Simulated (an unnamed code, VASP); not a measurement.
# AsS (P2_1/c): VASP beside the unnamed code

Wanted: the spread between two codes on one cell, functional and k mesh. Of the first pair: The structure shown is the start of the unnamed-code relaxation below; VASP solves that cell, so the two are compared at the walk's first step.

Program: the unnamed code. Level of theory: plane waves, with VASP 6.6.1 beside it; PBEsol. Results are calculated unless marked as measured.

## 1. The structure

Symmetry: P2_1/c, No. 14, monoclinic system. The conventional cell has a = 6.780 Å, b = 14.077 Å, c = 9.974 Å, α = 90.00°, β = 113.66°, γ = 90.00°. Nearest to As lie 2 S at 2.24 Å and 1 As at 2.61 Å. As has 2 S at 2.24 to 2.25 Å and 1 As at 2.60 Å nearest. Nearest to As lie 2 S at 2.24 to 2.25 Å and 1 As at 2.60 Å. As has 2 S at 2.24 Å and 1 As at 2.61 Å nearest. Nearest to S lie 2 As at 2.24 to 2.25 Å. Nearest to S lie 2 As at 2.24 to 2.25 Å. Farther neighbours and most contacts between anions are not listed.

## 2. The unnamed code: relaxation, PBEsol

The unnamed code runs on its default PAW (the set named soft_2) files.

The two programs are compared at the cell with which this relaxation starts, whose forces are those of its first step.

input.yaml reads:

```yaml
crystal:
  lattice:
    - [6.7798542, 0.0, 0.0]
    - [0.0, 14.0769123, 0.0]
    - [-4.0025103, 0.0, 9.1351746]
  atoms:
    - { symbol: As, position: [0.6458786, 0.98401379, 0.8766247] }
    - { symbol: As, position: [0.3541214, 0.48401379, 0.6233753] }
    - { symbol: As, position: [0.3541214, 0.01598621, 0.1233753] }
    - { symbol: As, position: [0.6458786, 0.51598621, 0.3766247] }
    - { symbol: As, position: [0.44475114, 0.13877807, 0.57922673] }
    - { symbol: As, position: [0.55524886, 0.63877807, 0.92077327] }
    - { symbol: As, position: [0.55524886, 0.86122193, 0.42077327] }
    - { symbol: As, position: [0.44475114, 0.36122193, 0.07922673] }
    - { symbol: As, position: [0.86216139, 0.12632573, 0.6835752] }
    - { symbol: As, position: [0.13783861, 0.62632573, 0.8164248] }
    - { symbol: As, position: [0.13783861, 0.87367427, 0.3164248] }
    - { symbol: As, position: [0.86216139, 0.37367427, 0.1835752] }
    - { symbol: As, position: [0.67758305, 0.16142819, 0.95730057] }
    - { symbol: As, position: [0.32241695, 0.66142819, 0.54269943] }
    - { symbol: As, position: [0.32241695, 0.83857181, 0.04269943] }
    - { symbol: As, position: [0.67758305, 0.33857181, 0.45730057] }
    - { symbol: S, position: [0.37029869, 0.9991282, 0.65739237] }
    - { symbol: S, position: [0.62970131, 0.4991282, 0.84260763] }
    - { symbol: S, position: [0.62970131, 0.0008718, 0.34260763] }
    - { symbol: S, position: [0.37029869, 0.5008718, 0.15739237] }
    - { symbol: S, position: [0.89978262, 0.98175808, 0.7864954] }
    - { symbol: S, position: [0.10021738, 0.48175808, 0.7135046] }
    - { symbol: S, position: [0.10021738, 0.01824192, 0.2135046] }
    - { symbol: S, position: [0.89978262, 0.51824192, 0.2864954] }
    - { symbol: S, position: [0.41395176, 0.22348007, 0.76020034] }
    - { symbol: S, position: [0.58604824, 0.72348007, 0.73979966] }
    - { symbol: S, position: [0.58604824, 0.77651993, 0.23979966] }
    - { symbol: S, position: [0.41395176, 0.27651993, 0.26020034] }
    - { symbol: S, position: [0.94406634, 0.20633271, 0.89329716] }
    - { symbol: S, position: [0.05593366, 0.70633271, 0.60670284] }
    - { symbol: S, position: [0.05593366, 0.79366729, 0.10670284] }
    - { symbol: S, position: [0.94406634, 0.29366729, 0.39329716] }
basis:
  ecutwfc: 420
  xc_grid: 2
hamiltonian:
  xc: pbesol
kpoints:
  mp_grid: { grid: [5, 2, 3] }
scf:
  occupations: { method: fermi_dirac, width: 0.01 }
  max_iter: 150
output:
  forces: true
  stress: true
relax:
  f_tol: 0.01
  max_steps: 60
  cell: {}
checkpoint:
  write: "../pbesol.run"
  compress: false
  write_wavefunctions: false
  write_every: 100000
```

Started as:

```bash
$ dft run input.yaml --threads 4 --pin off --max-ram 6594MiB --backend cpu --events-out ev --progress --plain --runs-dir out
```

Numbers of over 12 decimals in the logs are rounded to 6 here.

The log of the run:

```text
Engine: dft, x86_64-unknown-linux-gnu
Pseudopotentials: kind: paw
Pseudopotential: As, paw, valence charge 15, recommended cutoff 420 eV (normal), As.paw
Pseudopotential: S, paw, valence charge 6, recommended cutoff 420 eV (normal), S.paw
Functional definition: PBEsol
  exchange = pbesol_x
  correlation = pbesol_c
Crystal: 32 atoms, lattice volume = 871.856 Å³
Basis set: ecut = 420 eV, 17063 PW (Γ), exchange–correlation on 96×192×144 points (8 copies of the dense FFT grid, shifted against one another)
Bands: 202, of which v1, the nominal top of the filled ones, is band 168 counted from 1 (167 counted from 0)
Symmetry: 4 space group operations
Space group: P21/c (ITA 14), of the structure as read, at distance tolerance 9.6e-5 Å
k-points: 16 of 30
Non-local potential: As, projectors of the file, l = 0: 2, l = 1: 2, l = 2: 3, l = 3: 1
Non-local potential: S, projectors of the file, l = 0: 2, l = 1: 2, l = 2: 2
PAW form: soft (Blöchl's): semilocal exchange-correlation on the pseudo side does not see the compensation charge
PAW frozen core: As, regenerated for the run's functional, and the local potential with it (the file was generated under x = pbe(κ = 0.804, μ = 0.219515), c = pbe(β = 0.066725))
PAW frozen core: S, regenerated for the run's functional, and the local potential with it (the file was generated under x = pbe(κ = 0.804, μ = 0.219515), c = pbe(β = 0.066725))
PAW one-centre angular grid: As, 590 points (default); XC on 64 Gauss nodes
PAW one-centre angular grid: S, 110 points (default); XC on 64 Gauss nodes
Initial density: superposition of atomic densities (neutral atoms: chi_scale 0, normalization atom), corrected by the library's trained network
Initial wavefunctions: pseudopotential atomic-orbital guess
Functional: x = pbesol(κ = 0.804, μ = 0.123457), c = pbesol(β = 0.046)
SCF iter   1: F=—  HF=-91170.180255 eV  |F-HF|=—  |Δ(HF+E_count)|=         —  Δρ=4.08e-3  dr2=2.57e-1  ethr=1.77e-3  ⟨swp⟩=6.0  Hψ=12266  notcnv=0  defer=3
preconditioner: auto → Resta (q_TF=auto, 2.327 Å⁻¹)  ε∞=4.4  [insulator: Δε(μ)=1.766 eV  Ē_g=9.065 eV  σ=0.010 eV  W_gap=1.00  n_scr=192 (ndim 8)  ℏωp=16.7 eV  f_vac=0.119  D(μ)=0.00/eV (n_scr^D=0)  ε∞_Penn≈4.4]
SCF iter   2: F=—  HF=-91170.119477 eV  |F-HF|=—  |Δ(HF+E_count)|=   6.08e-2  Δρ=1.66e-3  dr2=2.98e-2  ethr=7.64e-5  ⟨swp⟩=2.0  Hψ=4330  notcnv=0  defer=424
SCF iter   3: F=—  HF=-91170.118310 eV  |F-HF|=—  |Δ(HF+E_count)|=   1.17e-3  Δρ=5.71e-4  dr2=3.62e-3  ethr=8.87e-6  ⟨swp⟩=2.1  Hψ=3826  notcnv=0  defer=424
SCF iter   4: F=—  HF=-91170.119495 eV  |F-HF|=—  |Δ(HF+E_count)|=   1.18e-3  Δρ=1.45e-4  dr2=3.04e-4  ethr=1.08e-6  ⟨swp⟩=2.0  Hψ=5529  notcnv=0  defer=424
SCF iter   5: F=—  HF=-91170.119541 eV  |F-HF|=—  |Δ(HF+E_count)|=   4.68e-5  Δρ=5.96e-5  dr2=4.30e-5  ethr=9.04e-8  ⟨swp⟩=2.0  Hψ=5496  notcnv=0  defer=424
SCF iter   6: F=—  HF=-91170.119820 eV  |F-HF|=—  |Δ(HF+E_count)|=   2.79e-4  Δρ=2.30e-5  dr2=7.51e-6  ethr=1.28e-8  ⟨swp⟩=2.0  Hψ=5496  notcnv=0  defer=424
SCF iter   7: F=—  HF=-91170.119833 eV  |F-HF|=—  |Δ(HF+E_count)|=   1.30e-5  Δρ=5.39e-6  dr2=4.62e-7  ethr=2.24e-9  ⟨swp⟩=2.0  Hψ=4184  notcnv=0  defer=424
SCF iter   8: F=-91170.119834 eV  HF=-91170.119834 eV  |F-HF|=2.80e-8  |Δ(HF+E_count)|=   8.14e-7  Δρ=2.07e-6  dr2=7.88e-8  ethr=2.98e-11  ⟨swp⟩=4.0  Hψ=9760  notcnv=0
SCF 1 converged in 8 iterations: F = -91170.119834 eV  dr2 = 7.88e-8
  greatest PAW one-centre occupation: 0.999 electrons in one spin orbital (limit 2), on the As atom at site 7 (counted from 0), in its partial waves of l = 2
relax step   1: F+E_penalty+E_count = -91170.11983372 eV  Δ(F+E_penalty+E_count) = +0.000e0 eV  max|allowed force component| = 1.093e-1 eV/Å  Δτ_max = 0.0000 Å  P = -0.390 GPa  Ω = 871.856 Å³  (8 SCF iters, dr2 threshold 1.00e-7 eV, accepted)
[...]
relax step   7: F+E_penalty+E_count = -91170.42909728 eV  Δ(F+E_penalty+E_count) = -1.712e-3 eV  max|allowed force component| = 8.345e-3 eV/Å  Δτ_max = 0.0109 Å  P = -0.007 GPa  Ω = 772.008 Å³  energy of the carried Pulay correction = +7.757e-3 eV  (6 SCF iters, dr2 threshold 6.34e-8 eV, accepted)
[...]
relax step   8: F+E_penalty+E_count = -91170.42229865 eV  Δ(F+E_penalty+E_count) = +6.799e-3 eV  max|allowed force component| = 8.326e-3 eV/Å  Δτ_max = 0.0000 Å  P = -0.009 GPa  Ω = 772.008 Å³  stress off target by 1.38e-2 GPa  SCF on the basis re-selected at this cell (its energy is not comparable with the rows above)  (6 SCF iters)
basis re-selected at this cell: Δ(F+E_penalty+E_count) = +6.799e-3 eV, ΔP = -0.002 GPa vs the last step (what re-selecting the basis moved, of the pressure what is left beyond the Pulay correction that the steps carried, after the strain that the cell walked since its last selection, with what the two solves' SCF thresholds leave and, on support functions, any second-order correction that the steps lacked; it is no measure of the basis error at this ecutwfc). The dense FFT grid was sized anew with the basis: this SCF ran on 45×96×64 points, the steps before it on 48×96×72, so part of this shift can come from that change (see relax.cell in the input reference). [rest of the remark cut]
SCF converged after 6 iterations
Free energy (F): -91170.422299 eV
Harris-Foulkes:  -91170.422299 eV  (|F-HF|=2.91e-11)
Internal energy: -91170.422299 eV  (E = F + TS)
E sigma→0 (E₀):  -91170.422299 eV
Fermi energy:    6.645221 eV
--- Per-component energies (eV) ---
  E_band       = -4783.299754
  E_kinetic    = 3328.496178
  E_local      = -38895.582088  (includes V_loc(G=0)·N_el)
  E_nonlocal   = -10223.467495
  E_hartree    = 20014.288296
  E_xc         = -2783.723308
  E_vxc        = -2646.769139  (∫ρ·V_xc dr)
  E_paw        = -38029.173100  (= ΣΔE_a)
  E_vpaw       = 3625.446377  (= ΣTr[D̂ρ^β])
  E_aug_tail   = 0.000154  (compensation charges beyond the density's cutoff)
  E_ewald      = -24597.714984
  E_core_change = 16.454048  (= ΣΔE_core)
  E_smearing   = -0.000000  (= −TS)
  E_closure    = -0.000000  (closes the sum)
  Σ components = -91170.422299   (vs F -91170.422299, Δ=0.00e0)
--- Forces (eV/Å), atoms counted from 1 ---
  atom   1  As     0.00440454     0.00064070    -0.00005807
  atom   2  As    -0.00440454     0.00064070     0.00005807
  atom   3  As    -0.00440454    -0.00064070     0.00005807
  atom   4  As     0.00440454    -0.00064070    -0.00005807
  atom   5  As     0.00090909    -0.00211558    -0.00136021
  atom   6  As    -0.00090909    -0.00211558     0.00136021
  atom   7  As    -0.00090909     0.00211558     0.00136021
  atom   8  As     0.00090909     0.00211558    -0.00136021
  atom   9  As    -0.00110600    -0.00114678     0.00043524
  atom  10  As     0.00110600    -0.00114678    -0.00043524
  atom  11  As     0.00110600     0.00114678    -0.00043524
  atom  12  As    -0.00110600     0.00114678     0.00043524
  atom  13  As    -0.00033322    -0.00037587    -0.00519420
  atom  14  As     0.00033322    -0.00037587     0.00519420
  atom  15  As     0.00033322     0.00037587     0.00519420
  atom  16  As    -0.00033322     0.00037587    -0.00519420
  atom  17  S     -0.00080832    -0.00258996    -0.00047419
  atom  18  S      0.00080832    -0.00258996     0.00047419
  atom  19  S      0.00080832     0.00258996     0.00047419
  atom  20  S     -0.00080832     0.00258996    -0.00047419
  atom  21  S     -0.00255630    -0.00469695     0.00374615
  atom  22  S      0.00255630    -0.00469695    -0.00374615
  atom  23  S      0.00255630     0.00469695    -0.00374615
  atom  24  S     -0.00255630     0.00469695     0.00374615
  atom  25  S     -0.00061184     0.00173456     0.00832601
  atom  26  S      0.00061184     0.00173456    -0.00832601
  atom  27  S      0.00061184    -0.00173456    -0.00832601
  atom  28  S     -0.00061184    -0.00173456     0.00832601
  atom  29  S     -0.00143732    -0.00051423     0.00054014
  atom  30  S      0.00143732    -0.00051423    -0.00054014
  atom  31  S      0.00143732     0.00051423    -0.00054014
  atom  32  S     -0.00143732     0.00051423     0.00054014
  max |Σ_I F_I| component: 1.73e-18 eV/Å
--- Stress (GPa, compression-positive) ---
       -0.013727      -0.000000      -0.000707
       -0.000000      -0.008442      -0.000000
       -0.000707      -0.000000      -0.004886
  P = ⅓ Tr σ = -0.0090 GPa (-0.090 kbar)
--- Relaxed structure (7 steps of the walk, 6 accepted, 1 SCFs on fresh bases) ---
  F+E_penalty+E_count = -91170.42229865 eV   max|allowed force component| = 8.326e-3 eV/Å   (the final SCF, on the basis selected at the relaxed cell)
  cell:  # Å, volume = 772.0084 Å³
    - [6.541489, 0.0, 0.022779]
    - [0.0, 13.614476, 0.0]
    - [-3.831098, 0.0, 8.655171]
  atoms:
    - { symbol: As, position: [0.652556, 0.981162, 0.886293] }
    - { symbol: As, position: [0.347444, 0.481162, 0.613707] }
    - { symbol: As, position: [0.347444, 0.018838, 0.113707] }
    - { symbol: As, position: [0.652556, 0.518838, 0.386293] }
    - { symbol: As, position: [0.445560, 0.138572, 0.565303] }
    - { symbol: As, position: [0.554440, 0.638572, 0.934697] }
    - { symbol: As, position: [0.554440, 0.861428, 0.434697] }
    - { symbol: As, position: [0.445560, 0.361428, 0.065303] }
    - { symbol: As, position: [0.874185, 0.127382, 0.677135] }
    - { symbol: As, position: [0.125815, 0.627382, 0.822865] }
    - { symbol: As, position: [0.125815, 0.872618, 0.322865] }
    - { symbol: As, position: [0.874185, 0.372618, 0.177135] }
    - { symbol: As, position: [0.679903, 0.164644, 0.964821] }
    - { symbol: As, position: [0.320097, 0.664644, 0.535179] }
    - { symbol: As, position: [0.320097, 0.835356, 0.035179] }
    - { symbol: As, position: [0.679903, 0.335356, 0.464821] }
    - { symbol: S, position: [0.366873, 0.994580, 0.651624] }
    - { symbol: S, position: [0.633127, 0.494580, 0.848376] }
    - { symbol: S, position: [0.633127, 0.00541997, 0.348376] }
    - { symbol: S, position: [0.366873, 0.505420, 0.151624] }
    - { symbol: S, position: [0.916599, 0.977725, 0.790074] }
    - { symbol: S, position: [0.083401, 0.477725, 0.709926] }
    - { symbol: S, position: [0.083401, 0.022275, 0.209926] }
    - { symbol: S, position: [0.916599, 0.522275, 0.290074] }
    - { symbol: S, position: [0.406351, 0.227505, 0.754677] }
    - { symbol: S, position: [0.593649, 0.727505, 0.745323] }
    - { symbol: S, position: [0.593649, 0.772495, 0.245323] }
    - { symbol: S, position: [0.406351, 0.272495, 0.254677] }
    - { symbol: S, position: [0.958369, 0.211499, 0.898186] }
    - { symbol: S, position: [0.041631, 0.711499, 0.601814] }
    - { symbol: S, position: [0.041631, 0.788501, 0.101814] }
    - { symbol: S, position: [0.958369, 0.288501, 0.398186] }
```

It took 4.9 min on 4 threads of Intel Xeon Platinum 8488C (Sapphire Rapids), shared host; peak memory 4.5 GiB.

Reading the cycles: dr2 is the Hartree energy of the density residual (eV), the measure of convergence; HF is the Harris–Foulkes estimate of the energy, which meets the free energy F at convergence.

## 3. VASP: single point, PBEsol, start cell, pair 1

The same cell, functional, mesh and smearing now go to VASP, with its own data sets.

Lines of VASP's logs that name or quote its potential files are left out.

INCAR reads:

```
SYSTEM = AsS
PREC = Accurate
ENCUT = 400
EDIFF = 1E-06
NELM = 120
ISMEAR = -1
SIGMA = 0.01
LREAL = Auto
ALGO = Normal
GGA = PS
NBANDS = 112
LORBIT = 11
LWAVE = .FALSE.
LCHARG = .FALSE.
ISIF = 2
LASPH = .TRUE.
GGA_COMPAT = .FALSE.
EFERMI = MIDGAP
KPAR = 4
```

POSCAR reads:

```
AsS
1.0
    6.7798540000      0.0000000000      0.0000000000
    0.0000000000     14.0769120000      0.0000000000
   -4.0025100000      0.0000000000      9.1351750000
As S
16 16
Direct
    0.6458784731      0.9840138057      0.8766246678
    0.3541213471      0.4840138057      0.6233752774
    0.3541213471      0.0159861943      0.1233752774
    0.6458784731      0.5159861943      0.3766246678
    0.4447510449      0.1387780750      0.5792266979
    0.5552487753      0.6387780750      0.9207732474
    0.5552487753      0.8612219250      0.4207732474
    0.4447510449      0.3612219250      0.0792266979
    0.8621613444      0.1263257169      0.6835751915
    0.1378384757      0.6263257169      0.8164247538
    0.1378384757      0.8736742831      0.3164247538
    0.8621613444      0.3736742831      0.1835751915
    0.6775829541      0.1614281776      0.9573005443
    0.3224168661      0.6614281776      0.5426994009
    0.3224168661      0.8385718224      0.0426994009
    0.6775829541      0.3385718224      0.4573005443
    0.3702985911      0.9991282179      0.6573923324
    0.6297012291      0.4991282179      0.8426076129
    0.6297012291      0.0008717821      0.3426076129
    0.3702985911      0.5008717821      0.1573923324
    0.8997825252      0.9817580731      0.7864953873
    0.1002172949      0.4817580731      0.7135045579
    0.1002172949      0.0182419269      0.2135045579
    0.8997825252      0.5182419269      0.2864953873
    0.4139516722      0.2234800502      0.7602003246
    0.5860481479      0.7234800502      0.7397996207
    0.5860481479      0.7765199498      0.2397996207
    0.4139516722      0.2765199498      0.2602003246
    0.9440662376      0.2063326993      0.8932971454
    0.0559335826      0.7063326992      0.6067027999
    0.0559335826      0.7936673008      0.1067027999
    0.9440662376      0.2936673007      0.3932971454
```

KPOINTS reads:

```
Automatic mesh
0
Gamma
5 2 3
0 0 0
```

The projector-augmented-wave data sets are As and S (PBE family, release 64).

Started as:

```bash
$ mpirun -np 4 vasp_std
```

The log of the run:

```text
[banner, memory and clock lines left out]
running    4 mpi-ranks, on    1 nodes
[...]
|                                                                             |
|               ----> ADVICE to this user running VASP <----                  |
|                                                                             |
|     You enforced a specific xc type in the INCAR file but a different       |
|     [... a line on the potential file left out ...]
|     I HOPE YOU KNOW WHAT YOU ARE DOING!                                     |
|                                                                             |

 LDA part: xc-table for (Slater+PW92), standard interpolation
 POSCAR, INCAR and KPOINTS ok, starting setup
[...]
entering main loop
       N       E                     dE             d eps       ncg     rms          rms(c)
DAV:   1     0.869751280679E+03    0.86975E+03   -0.60772E+04  3584   0.107E+03
DAV:   2    -0.629342878197E+02   -0.93269E+03   -0.89443E+03  4512   0.206E+02
DAV:   3    -0.154804256809E+03   -0.91870E+02   -0.90765E+02  4184   0.690E+01
DAV:   4    -0.158032088974E+03   -0.32278E+01   -0.32067E+01  4920   0.131E+01
[...]
DAV:  14    -0.155186458787E+03   -0.16524E-04   -0.86586E-05  5144   0.208E-02    0.359E-02
DAV:  15    -0.155186457715E+03    0.10720E-05   -0.19526E-05  4656   0.118E-02    0.172E-02
DAV:  16    -0.155186458710E+03   -0.99515E-06   -0.24824E-06  2976   0.375E-03
   1 F= -.15518646E+03 E0= -.15518646E+03  d E =0.000000E+00
```

OUTCAR, selected parts (step 3):

```text
  Total       -1.0599224     -1.2090809     -0.8300459      0.0000000      0.0000000     -0.8000583
  in kB       -1.9477806     -2.2218837     -1.5253450      0.0000000      0.0000000     -1.4702378
  external PRESSURE =      -1.8983364 kB  Pullay stress =       0.0000000 kB

 POSITION                                       TOTAL-FORCE (eV/Angst)
 -----------------------------------------------------------------------------------
      0.87026     13.85188      8.00812        -0.067011     -0.038881      0.154384
     -0.09417      6.81342      5.69464         0.067011     -0.038881     -0.154384
      1.90708      0.22504      1.12705         0.067011      0.038881     -0.154384
      2.87152      7.26349      3.44053        -0.067011      0.038881      0.154384
      0.69699      1.95357      5.29134         0.119244      0.059278     -0.161617
      0.07910      8.99202      8.41142        -0.119244      0.059278      0.161617
      2.08036     12.12335      3.84384        -0.119244     -0.059278      0.161617
      2.69824      5.08489      0.72375         0.119244     -0.059278     -0.161617
      3.10931      1.77828      6.24458         0.024507      0.057486     -0.155284
     -2.33322      8.81673      7.45818        -0.024507      0.057486      0.155284
     -0.33197     12.29864      2.89060        -0.024507     -0.057486      0.155284
      5.11057      5.26018      1.67699         0.024507     -0.057486     -0.155284
      0.76231      2.27241      8.74511        -0.062917     -0.029544      0.147921
      0.01378      9.31087      4.95765         0.062917     -0.029544     -0.147921
[...]
-----------------------------------------------------------------------------------
    total drift:                                0.003151      0.000195      0.001536

  FREE ENERGIE OF THE ION-ELECTRON SYSTEM (eV)
  ---------------------------------------------------
  free  energy   TOTEN  =      -155.1864587099 eV

  energy  without entropy=     -155.1864587099  energy(sigma->0) =     -155.18645871

[... 3 further parts left out ...]
[key lines of the parts left out:]
E-fermi :   2.8642
```

The run ends at a pressure of -0.19 GPa, with forces up to 0.21 eV/Å.

## 4. Comparison

Known differences besides the potentials themselves: the data sets hold 336 valence electrons in the unnamed code (on its default PAW (the set named soft_2) files) and 176 in VASP; the cutoff is 420 eV in the unnamed code and 400 eV in VASP (PREC = Accurate, projectors in real space); the unnamed code makes its cores anew for this functional, VASP keeps those of its PBE data sets. Total energies have different zeros and are not compared.

Forces on 10 of the 32 atoms, those with the largest forces and the largest differences (eV/Å; atoms numbered as in POSCAR):

```tsv
atom	unnamed code x, y, z	VASP x, y, z
As2	0.041, -0.004, -0.105	0.067, -0.039, -0.154
As3	0.041, 0.004, -0.105	0.067, 0.039, -0.154
As4	-0.041, 0.004, 0.105	-0.067, 0.039, 0.154
As5	0.109, 0.046, -0.100	0.119, 0.059, -0.162
As6	-0.109, 0.046, 0.100	-0.119, 0.059, 0.162
As7	-0.109, -0.046, 0.100	-0.119, -0.059, 0.162
As8	0.109, -0.046, -0.100	0.119, -0.059, -0.162
As13	-0.034, -0.024, 0.085	-0.063, -0.030, 0.148
As14	0.034, -0.024, -0.085	0.063, -0.030, -0.148
As15	0.034, 0.024, -0.085	0.063, 0.030, -0.148
```

The forces differ by 33 meV/Å r.m.s., which is 37.5 % of the r.m.s. force of 0.087 eV/Å (both taken over all components).

(Part 1 of 2 ends here.)

[Lines on the potential files, build, host, timing and source positions are cut from VASP's logs without a mark.]

[Logs are printed without paths, hosts, clocks, repeated set-up lines and the standing remarks that a program may print on its own settings, such as how far it seeks lower states.]

[Hosts, paths, dates, database ids (printed as entryN), source tags and the programs' standing remarks are cut or masked in the printed files.]

[VASP runs that did not converge can be left out without a line of their own.]
